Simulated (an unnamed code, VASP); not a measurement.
# TiNCl: VASP beside the unnamed code, part 2 of 2

Aim: how closely do two programs agree when they are given the same cell, functional and k mesh? The cell is taken from a series of runs on this material, whose earlier steps may have relaxed, scaled, displaced or heated it; both programs get it as it stands.

VASP 6.6.1 and the unnamed code.

So far. Step 2 (VASP: single point, LDA, pair 1): The run ends at a pressure of -4.90 GPa, with forces up to 0.75 eV/Å.

### Step 5. The unnamed code: single point, LDA, pair 2

Level of this step: the unnamed code beside VASP: Kohn-Sham DFT, plane waves, LDA (unnamed code).

With cell and atoms fixed, the geometry can't cause a difference; cores, projectors, grids and the points listed under the comparison can. The cell compared in this pair holds 103.09 Å³, against 100.09 Å³ for the pair before.

The cell is taken from a series of runs on this material, whose earlier steps may have relaxed, scaled, displaced or heated it; both programs get it as it stands.

Input file input.yaml:

```yaml
crystal:
  lattice:
    - [0.0, 2.326564818, 2.326564818]
    - [-3.9759827333, 0.0, 0.0]
    - [0.0, -5.5721870126, 5.5721870126]
  atoms:
    - { symbol: Ti, position: [0.0, 0.5, 0.1] }
    - { symbol: Ti, position: [0.5, 0.0, 0.9] }
    - { symbol: "N", position: [0.5, 0.5, 0.95] }
    - { symbol: "N", position: [0.0, 0.0, 0.05] }
    - { symbol: Cl, position: [0.5, 0.5, 0.33] }
    - { symbol: Cl, position: [0.0, 0.0, 0.67] }
kpoints:
  mp_grid: { grid: [12, 8, 4] }
  band_path:
    path:
      - [[0.0, 0.0, 0.0], [0.5, 0.0, 0.0], [0.5, 0.5, 0.0], [0.0, 0.5, 0.0], [0.0, 0.0, 0.0], [0.0, 0.0, 0.5], [0.5, 0.0, 0.5], [0.5, 0.5, 0.5], [0.0, 0.5, 0.5], [0.0, 0.0, 0.5]]
      - [[0.5, 0.0, 0.0], [0.5, 0.0, 0.5]]
      - [[0.0, 0.5, 0.0], [0.0, 0.5, 0.5]]
      - [[0.5, 0.5, 0.0], [0.5, 0.5, 0.5]]
    npoints: 10
hamiltonian:
  xc: lda
scf:
  occupations: { method: gaussian, width: 0.08 }
  n_extra_bands: 24
  max_iter: 150
output:
  eigenvalues: true
  forces: true
  stress: true
  fatbands: true
```

Command:

```
dft run input.yaml --threads 4 --pin off --max-ram 9216MiB --backend cpu --events-out ev --progress --plain --runs-dir out
```

Numbers of over 12 decimals in the logs are rounded to 6 here.

Output:

```text
[...]
Crystal: 6 atoms, lattice volume = 103.090 Å³
Basis set: ecut = 420 eV, 2045 PW (Γ)
Bands: 48, of which v1, the nominal top of the filled ones, is band 24 counted from 1 (23 counted from 0)
Symmetry: 8 space group operations
[...]
k-points: 105 of 384
[...]
k-point 0: bands = [... 20 lower, 4.0034, 4.2763, 5.1391, 5.9592, 6.5064, 7.5488, 8.0132, 8.0462, ... 20 higher]
  k-point 1: bands = [... 20 lower, 4.0764, 4.0777, 5.0865, 5.9594, 6.5064, 7.5443, 7.9646, 8.0337, ... 20 higher]
  k-point 2: bands = [... 20 lower, 3.7798, 4.1532, 5.0275, 5.9594, 6.5065, 7.5397, 7.9205, 8.0251, ... 20 higher]
  k-point 104: bands = [... 20 lower, 3.6181, 3.6181, 3.9618, 3.9618, 7.8543, 7.8543, 7.9759, 7.9759, ... 20 higher]
[key lines of the parts left out:]
SCF converged after 8 iterations
Free energy (F): -7746.206590 eV
Fermi energy:    6.232887 eV
P = ⅓ Tr σ = -8.3792 GPa (-83.792 kbar)
```

Wall time 12 s (4 threads of Arm Neoverse V2, shared host); peak memory 0.66 GiB.

### Step 6. VASP: single point, LDA, pair 2

The same cell, functional (in two slightly different forms), mesh and smearing now go to VASP, with its own data sets.

Input file INCAR:

```
SYSTEM = TiNCl
PREC = Accurate
ENCUT = 600
EDIFF = 1E-06
NELM = 120
ISMEAR = 0
SIGMA = 0.08
LREAL = .FALSE.
ALGO = Normal
GGA = PW92
NBANDS = 30
LASPH = .TRUE.
LORBIT = 11
LWAVE = .FALSE.
LCHARG = .FALSE.
ISIF = 2
GGA_COMPAT = .FALSE.
EFERMI = MIDGAP
KPAR = 2
```

Input file POSCAR:

```
TiNCl
1.0
    0.0000000000      2.3265648180      2.3265648180
   -3.9759827333      0.0000000000      0.0000000000
    0.0000000000     -5.5721870126      5.5721870126
Ti N Cl
2 2 2
Direct
    0.0000000000      0.5000000000      0.1000000000
    0.5000000000      1.0000000000      0.9000000000
    0.5000000000      0.5000000000      0.9500000000
    0.0000000000      1.0000000000      0.0500000000
    0.5000000000      0.5000000000      0.3300000000
    0.0000000000      1.0000000000      0.6700000000
```

Input file KPOINTS:

```
Automatic mesh
0
Gamma
12 8 4
0 0 0
```

Potentials, in the order of the species: Ti_sv, N and Cl (LDA family, release 64).

Command:

```
mpirun -np 2 vasp_std
```

Output:

```text
[banner, memory and clock lines left out]
running    2 mpi-ranks, on    1 nodes
[...]
[... a notice as in an earlier step ...]

 LDA part: xc-table for (Slater(with rela. corr.)+PW92), standard interpolation
 POSCAR, INCAR and KPOINTS ok, starting setup
[...]
entering main loop
       N       E                     dE             d eps       ncg     rms          rms(c)
DAV:   1     0.615380539409E+03    0.61538E+03   -0.25207E+04  6300   0.185E+03
DAV:   2     0.411173089972E+02   -0.57426E+03   -0.55190E+03  6652   0.518E+02
DAV:   3    -0.567032524485E+02   -0.97821E+02   -0.94746E+02 10368   0.178E+02
DAV:   4    -0.634936804668E+02   -0.67904E+01   -0.67773E+01  9360   0.461E+01
[...]
DAV:  13    -0.495858833638E+02   -0.13684E-04   -0.15227E-04  8924   0.758E-02    0.176E-02
DAV:  14    -0.495858794437E+02    0.39201E-05   -0.36649E-05  8928   0.398E-02    0.683E-03
DAV:  15    -0.495858800851E+02   -0.64146E-06   -0.50400E-06  6208   0.141E-02
   1 F= -.49585880E+02 E0= -.49585880E+02  d E =-.126443E-07
```

OUTCAR, selected parts (step 6):

```text
  Total       -5.7912268     -5.0074339     -5.0074339      0.0000000     -1.0496904      0.0000000
  in kB      -90.0048326    -77.8234498    -77.8234498      0.0000000    -16.3138507      0.0000000
  external PRESSURE =     -81.8839107 kB  Pullay stress =       0.0000000 kB

 POSITION                                       TOTAL-FORCE (eV/Angst)
 -----------------------------------------------------------------------------------
     -1.98799     -0.55722      0.55722         0.000000      0.658929     -0.658929
      0.00000     -3.85169      6.17825         0.000000     -0.658929      0.658929
     -1.98799     -4.13030      6.45686         0.000000     -0.344117      0.344117
      0.00000     -0.27861      0.27861         0.000000      0.344117     -0.344117
     -1.98799     -0.67554      3.00210         0.000000      0.207712     -0.207712
      0.00000     -3.73337      3.73337         0.000000     -0.207712      0.207712
 -----------------------------------------------------------------------------------
    total drift:                               -0.000000     -0.000000      0.000000

  FREE ENERGIE OF THE ION-ELECTRON SYSTEM (eV)
  ---------------------------------------------------
  free  energy   TOTEN  =       -49.5858800851 eV

  energy  without entropy=      -49.5858800725  energy(sigma->0) =      -49.58588008

[... 1 part as in an earlier step ...]

[... 2 further parts left out ...]
[key lines of the parts left out:]
E-fermi :   3.5883
```

The run ends at a pressure of -8.19 GPa, with forces up to 0.93 eV/Å.

### Step 7. Differences

The two programs side by side:

```
              quantity  unnamed  VASP  difference
        pressure (GPa)   -8.38  -8.19       -0.19
gap on the k mesh (eV)   0.547  0.536      +0.011
```

Forces (eV/Å; atoms numbered as in POSCAR):

| atom | unnamed code x, y, z | VASP x, y, z |
| --- | --- | --- |
| Ti1 | 0.000, 0.695, -0.695 | 0.000, 0.659, -0.659 |
| Ti2 | 0.000, -0.695, 0.695 | 0.000, -0.659, 0.659 |
| N3 | 0.000, -0.361, 0.361 | 0.000, -0.344, 0.344 |
| N4 | 0.000, 0.361, -0.361 | 0.000, 0.344, -0.344 |
| Cl5 | 0.000, 0.209, -0.209 | 0.000, 0.208, -0.208 |
| Cl6 | 0.000, -0.209, 0.209 | 0.000, -0.208, 0.208 |

The forces differ by 19 meV/Å r.m.s., which is 5.2 % of the r.m.s. force of 0.364 eV/Å (both taken over all components). A gap on the mesh is an upper bound, since the band edges may lie between its points.

### Step 8. Results

```yaml
r_m_s_force_difference_single_point_lda_pair_1: 7.4 % of the r.m.s. force
r_m_s_force_difference_single_point_lda_pair_2: 5.2 % of the r.m.s. force
```

In words: The r.m.s. force difference is 7.4 % of the r.m.s. force (single point, LDA, pair 1), beyond the 3 % picked in this series as the mark of a large difference. What causes the difference of the single point, LDA, pair 1 pair stays open here. What causes the difference of the single point, LDA, pair 2 pair stays open here. Such differences can come from data sets, numerical settings and the points named under the comparisons, not from the functional's error against experiment.

[Lines on the potential files, build, host, timing and source positions are cut from VASP's logs without a mark.]

[Logs are printed without paths, hosts, clocks, repeated set-up lines and the standing remarks that a program may print on its own settings, such as how far it seeks lower states.]

[Hosts, paths, dates, database ids (printed as entryN), source tags and the programs' standing remarks are cut or masked in the printed files.]

[VASP runs that did not converge can be left out without a line of their own.]
